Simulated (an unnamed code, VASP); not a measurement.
## NbRu in two plane-wave programs

Aim: how closely do two programs agree when they are given the same cell, functional and k mesh? The structure shown is the end of the VASP relaxation below.

Calculated with the unnamed code; plane waves, with VASP 6.6.1 beside it; single point at r2SCAN and band structure at r2SCAN.

## (1) The structure

The cell holds 8 atoms: 4 Ru and 4 Nb. Its edges and angles: a = 3.000 Å, b = 3.000 Å, c = 26.830 Å, α = 90.0°, β = 90.0°, γ = 90.0°. It derives from NbRu. The (0 0 1) slab of NbRu, cut from the database cell (so at first; earlier steps may have moved the atoms). Vacuum lies along c.

As a file:

```xyz
8
Lattice="3.0000 0.0000 0.0000 0.0000 3.0000 0.0000 0.0000 0.0000 26.8300" Properties=species:S:1:pos:R:3
Ru    1.5000    1.5000    7.5000
Ru    1.5000    1.5000   10.8800
Ru    1.5000    1.5000   14.4393
Ru    1.5000    1.5000   17.6844
Nb    0.0000    0.0000    9.1900
Nb    0.0000    0.0000   12.5700
Nb    0.0000    0.0000   16.0425
Nb    0.0000    0.0000   19.4540
```

## (2) VASP: relaxation, r2SCAN

This run makes the geometry at which the two programs are then compared.

Lines of VASP's logs that name or quote its potential files are left out.

INCAR reads:

```
SYSTEM = NbRu
PREC = Normal
ENCUT = 300
EDIFF = 1E-05
NELM = 120
ISMEAR = 1
SIGMA = 0.1
LREAL = .FALSE.
ALGO = Normal
METAGGA = R2SCAN
LASPH = .TRUE.
NBANDS = 66
LORBIT = 11
LWAVE = .FALSE.
LCHARG = .FALSE.
KPAR = 2
IBRION = 2
NSW = 40
ISIF = 2
EDIFFG = -0.03
POTIM = 0.4
MAXMIX = 40
IDIPOL = 3
LDIPOL = .TRUE.
DIPOL = 0.5 0.5 0.5
```

POSCAR reads:

```
NbRu
1.0
    3.0000000000      0.0000000000      0.0000000000
    0.0000000000      3.0000000000      0.0000000000
    0.0000000000      0.0000000000     26.8300000000
Ru Nb
4 4
Selective dynamics
Direct
    0.5000000000      0.5000000000      0.2795378300  F F F
    0.5000000000      0.5000000000      0.4055162100  F F F
    0.5000000000      0.5000000000      0.5314946000  T T T
    0.5000000000      0.5000000000      0.6574729800  T T T
    0.0000000000      0.0000000000      0.3425270200  F F F
    0.0000000000      0.0000000000      0.4685054000  F F F
    0.0000000000      0.0000000000      0.5944837900  T T T
    0.0000000000      0.0000000000      0.7204621700  T T T
```

KPOINTS reads:

```
Automatic mesh
0
Gamma
9 9 1
0 0 0
```

PAW data sets: Ru_pv and Nb_sv (PBE family, release 64).

Launch:

```console
> mpirun -np 2 vasp_std
```

Numbers of over 12 decimals in the logs are rounded to 6 here.

What it wrote:

```text
[banner, memory and clock lines left out]
running    2 mpi-ranks, on    1 nodes
 distrk:  each k-point on    1 cores,    2 groups
 distr:  one band on    1 cores,    1 groups

 POSCAR found type information on POSCAR RuNb
 POSCAR found :  2 types and       8 ions
|                                                                             |
|               ----> ADVICE to this user running VASP <----                  |
|                                                                             |
|     You enforced a specific xc type in the INCAR file but a different       |
|     [... a line on the potential file left out ...]
|     I HOPE YOU KNOW WHAT YOU ARE DOING!                                     |
|                                                                             |

 LDA part: xc-table for (None), standard interpolation
 POSCAR, INCAR and KPOINTS ok, starting setup
 FFT: planning ... GRIDC
 FFT: planning ... GRID_SOFT
 FFT: planning ... GRID
 WAVECAR not read
 entering main loop
       N       E                     dE             d eps       ncg     rms          rms(c)
DAV:   1     0.784281104706E+03    0.78428E+03   -0.53589E+04  2468   0.112E+03
DAV:   2    -0.172988422785E+03   -0.95727E+03   -0.92607E+03  2256   0.465E+02
DAV:   3    -0.241478617408E+03   -0.68490E+02   -0.66367E+02  3384   0.971E+01
DAV:   4    -0.248636597530E+03   -0.71580E+01   -0.70512E+01  3568   0.241E+01
DAV:   5    -0.249118165921E+03   -0.48157E+00   -0.47916E+00  2966   0.646E+00    0.341E+01
DAV:   6    -0.295012636818E+03   -0.45894E+02   -0.44130E+02  3200   0.798E+01    0.566E+01
DAV:   7    -0.238750245091E+03    0.56262E+02   -0.11100E+03  3134   0.653E+01    0.567E+01
DAV:   8    -0.201348125873E+03    0.37402E+02   -0.24279E+02  2704   0.515E+01    0.161E+01
DAV:   9    -0.204746786198E+03   -0.33987E+01   -0.85499E+01  2992   0.317E+01    0.167E+01
DAV:  10    -0.200720705410E+03    0.40261E+01   -0.51326E+01  2984   0.224E+01    0.962E+00
DAV:  11    -0.200192589090E+03    0.52812E+00   -0.20583E+01  2984   0.134E+01    0.900E+00
DAV:  12    -0.199935892877E+03    0.25670E+00   -0.10878E+01  2734   0.864E+00    0.748E+00
DAV:  13    -0.199748202634E+03    0.18769E+00   -0.74995E-01  2768   0.325E+00    0.640E+00
DAV:  14    -0.199898346004E+03   -0.15014E+00   -0.45338E-01  2654   0.256E+00    0.644E+00
[...]
DAV:  31    -0.199477521552E+03   -0.36778E-04   -0.16441E-04  2472   0.419E-02    0.479E-02
DAV:  32    -0.199477598342E+03   -0.76790E-04   -0.38245E-05  1844   0.290E-02    0.393E-02
DAV:  33    -0.199477636805E+03   -0.38463E-04   -0.22374E-05  1540   0.222E-02    0.317E-02
DAV:  34    -0.199477699299E+03   -0.62495E-04   -0.15674E-05  1492   0.160E-02    0.285E-02
DAV:  35    -0.199477801566E+03   -0.10227E-03   -0.20488E-05  1500   0.202E-02    0.185E-02
DAV:  36    -0.199477813177E+03   -0.11611E-04   -0.16419E-05  1450   0.159E-02    0.146E-02
DAV:  37    -0.199477848788E+03   -0.35611E-04   -0.72367E-06  1324   0.144E-02    0.139E-02
DAV:  38    -0.199477848413E+03    0.37504E-06   -0.53170E-06  1286   0.137E-02
   1 F= -.19947785E+03 E0= -.19947567E+03  d E =-.199478E+03
[... from here on, the cycles between the ionic steps are left out ...]
   9 F= -.19954840E+03 E0= -.19954879E+03  d E =-.429694E-02
  10 F= -.19954841E+03 E0= -.19954882E+03  d E =-.430940E-02
  11 F= -.19954927E+03 E0= -.19954966E+03  d E =-.859735E-03
  12 F= -.19954932E+03 E0= -.19954973E+03  d E =-.909882E-03
  13 F= -.19954931E+03 E0= -.19954971E+03  d E =-.900237E-03
  14 F= -.19954970E+03 E0= -.19955007E+03  d E =-.381901E-03
  15 F= -.19954970E+03 E0= -.19955006E+03  d E =-.381092E-03
  16 F= -.19954975E+03 E0= -.19955009E+03  d E =-.430816E-03
  17 F= -.19954975E+03 E0= -.19955005E+03  d E =-.431256E-03
  18 F= -.19954973E+03 E0= -.19955007E+03  d E =-.413776E-03
 curvature:  -3.98 expect dE=-0.538E-03 dE for cont linesearch -0.150E-07
 trial: gam= 0.87867 g(F)=  0.135E-03 g(S)=  0.000E+00 ort =-0.848E-06 (trialstep = 0.222E+01)
 search vector abs. value=  0.281E-03
 bond charge predicted
       N       E                     dE             d eps       ncg     rms          rms(c)
DAV:   1    -0.199546396875E+03    0.33239E-02   -0.33209E-01  2118   0.384E+00    0.106E-01
DAV:   2    -0.199549804590E+03   -0.34077E-02   -0.23528E-02  1996   0.745E-01    0.626E-02
DAV:   3    -0.199550056772E+03   -0.25218E-03   -0.10586E-03  3162   0.137E-01    0.378E-02
DAV:   4    -0.199550025487E+03    0.31285E-04   -0.12338E-04  2332   0.609E-02    0.217E-02
DAV:   5    -0.199550041850E+03   -0.16363E-04   -0.33403E-05  1706   0.325E-02    0.128E-02
DAV:   6    -0.199550025941E+03    0.15908E-04   -0.11413E-05  1390   0.176E-02    0.111E-02
DAV:   7    -0.199550084569E+03   -0.58628E-04   -0.20405E-05  1536   0.269E-02    0.898E-03
DAV:   8    -0.199550055795E+03    0.28774E-04   -0.60814E-06  1202   0.150E-02    0.540E-03
DAV:   9    -0.199550074806E+03   -0.19011E-04   -0.36239E-06  1144   0.109E-02    0.452E-03
DAV:  10    -0.199550080075E+03   -0.52683E-05   -0.18676E-06  1136   0.841E-03
  19 F= -.19955008E+03 E0= -.19955044E+03  d E =-.351344E-03
 trial-energy change:   -0.000351  1 .order   -0.000222   -0.000298   -0.000146
 step:   2.5333(harm=  4.3524)  dis= 0.00539  next Energy=  -199.550091 (dE=-0.362E-03)
 reached required accuracy - stopping structural energy minimisation
```

OUTCAR, selected parts (step 2):

```text
ion  position               nearest neighbor table
   1  0.500  0.500  0.280-   5 2.71   5 2.71   5 2.71   5 2.71
   2  0.500  0.500  0.406-   6 2.71   6 2.71   6 2.71   6 2.71   5 2.71   5 2.71   5 2.71   5 2.71

  LATTYP: Found a simple tetragonal cell.
 ALAT       =     3.0000000000
 C/A-ratio  =     8.9433333333

 Subroutine GETGRP returns: Found  8 space group operations
 (whereof  8 operations were pure point group operations)

The static configuration has the point symmetry C_4v.

 Found     15 irreducible k-points:

   k-points           NKPTS =     15   k-points in BZ     NKDIM =     15   number of bands    NBANDS=     66

   dimension x,y,z NGX =    14 NGY =   14 NGZ =  120
   dimension x,y,z NGXF=    28 NGYF=   28 NGZF=  240

   ENCUT  =  300.0 eV  22.05 Ry    4.70 a.u.   4.24  4.24 37.89*2*pi/ulx,y,z

   NELECT =     108.0000    total number of electrons

 k-points in reciprocal lattice and weights: Automatic mesh
   0.00000000  0.00000000  0.00000000       0.012
   0.11111111  0.00000000  0.00000000       0.049
   0.22222222  0.00000000  0.00000000       0.049
   0.33333333  0.00000000  0.00000000       0.049
   0.44444444  0.00000000  0.00000000       0.049
   0.11111111  0.11111111  0.00000000       0.049
   0.22222222  0.11111111  0.00000000       0.099
   0.33333333  0.11111111  0.00000000       0.099
   0.44444444  0.11111111  0.00000000       0.099
[...]
0.44444444  0.33333333  0.00000000       0.099
   0.44444444  0.44444444  0.00000000       0.049

 dipolmoment           0.000000      0.000000      0.020884 electrons x Angstroem

 average (electrostatic) potential at core
       1 -79.7067       2 -80.4279       3 -80.4904       4 -80.6574       5 -89.9442
       6 -89.9604       7 -90.0748       8 -89.9684

 E-fermi :   4.3412

 k-point     1 :       0.0000    0.0000    0.0000
  band No.  band energies     occupation
    ...
     52       3.4605      2.00000
     53       3.5951      2.00000
     54       3.9614      2.00000
     55       3.9785      2.00000
     56       4.3249      1.27262
     57       4.4849     -0.06070
     58       4.5559     -0.00969
     59       5.0574     -0.00000
     60       5.4441     -0.00000
     61       5.4441     -0.00000
    ...

 k-point     2 :       0.1111    0.0000    0.0000
  band No.  band energies     occupation
    ...
     53       3.6100      2.00000
     54       4.0705      2.00087
     55       4.2169      2.07081
     56       4.2931      1.71954
     57       4.3142      1.44003
     58       4.6120     -0.00087
     59       4.7337     -0.00000
     60       5.3908     -0.00000
     61       5.8393     -0.00000
     62       5.9798     -0.00000
    ...

 k-point     3 :       0.2222    0.0000    0.0000
  band No.  band energies     occupation
    ...
     52       3.5354      2.00000
     53       3.7303      2.00000
     54       3.8722      2.00000
     55       3.9655      2.00000
     56       4.2982      1.65919
     57       4.5034     -0.04409
     58       4.5659     -0.00666
     59       4.9510     -0.00000
     60       5.1773     -0.00000
     61       5.4026     -0.00000
    ...

  Total       -0.4340986     -0.4340986     -2.9930982      0.0000000      0.0000000     -0.0000000
  in kB       -2.8802870     -2.8802870    -19.8595027      0.0000000      0.0000000     -0.0000000
  external PRESSURE =      -8.5400256 kB  Pullay stress =       0.0000000 kB

  energy-cutoff  :      300.00
  volume of cell :      241.47
      direct lattice vectors                 reciprocal lattice vectors
     3.000000000  0.000000000  0.000000000     0.333333333  0.000000000  0.000000000
     0.000000000  3.000000000  0.000000000     0.000000000  0.333333333  0.000000000
     0.000000000  0.000000000 26.830000000     0.000000000  0.000000000  0.037271711

 POSITION                                       TOTAL-FORCE (eV/Angst)
 -----------------------------------------------------------------------------------
      1.50000      1.50000      7.50000         0.000000      0.000000      2.155189
      1.50000      1.50000     10.88000         0.000000     -0.000000     -0.234443
      1.50000      1.50000     14.43926         0.000000     -0.000000      0.007437
      1.50000      1.50000     17.68444         0.000000     -0.000000     -0.000886
      0.00000      0.00000      9.19000         0.000000     -0.000000     -2.452021
      0.00000      0.00000     12.57000         0.000000     -0.000000      0.501142
      0.00000      0.00000     16.04246        -0.000000     -0.000000     -0.002615
      0.00000      0.00000     19.45398        -0.000000      0.000000      0.026196
 -----------------------------------------------------------------------------------
    total drift:                                0.000000      0.000000     -0.001122

  FREE ENERGIE OF THE ION-ELECTRON SYSTEM (eV)
  ---------------------------------------------------
  free  energy   TOTEN  =      -199.5500800748 eV

  energy  without entropy=     -199.5511587250  energy(sigma->0) =     -199.55043962

 reached required accuracy - stopping structural energy minimisation

 vacuum level on the upper side and lower side of the slab         9.028         8.629

 total charge
# of ion       s       p       d       tot
------------------------------------------
    1        0.373   6.112   6.070  12.555
    2        0.430   6.269   6.100  12.799
    3        0.417   6.280   6.051  12.748
    4        0.425   6.289   6.030  12.744
    5        2.225   6.044   2.344  10.613
    6        2.213   6.033   2.343  10.589
    7        2.236   6.064   2.372  10.672
    8        2.199   5.964   2.395  10.557
--------------------------------------------------
tot         10.518  49.054  33.706  93.278

[... 3 further parts left out ...]
```

The run keeps the 8 symmetry operations of its start, so it cannot find a distortion of lower symmetry.

(Continued in part 2 of 3.)

[Lines on the potential files, build, host, timing and source positions are cut from VASP's logs without a mark.]

[Logs are printed without paths, hosts, clocks, repeated set-up lines and the standing remarks that a program may print on its own settings, such as how far it seeks lower states.]

[Hosts, paths, dates, database ids (printed as entryN), source tags and the programs' standing remarks are cut or masked in the printed files.]
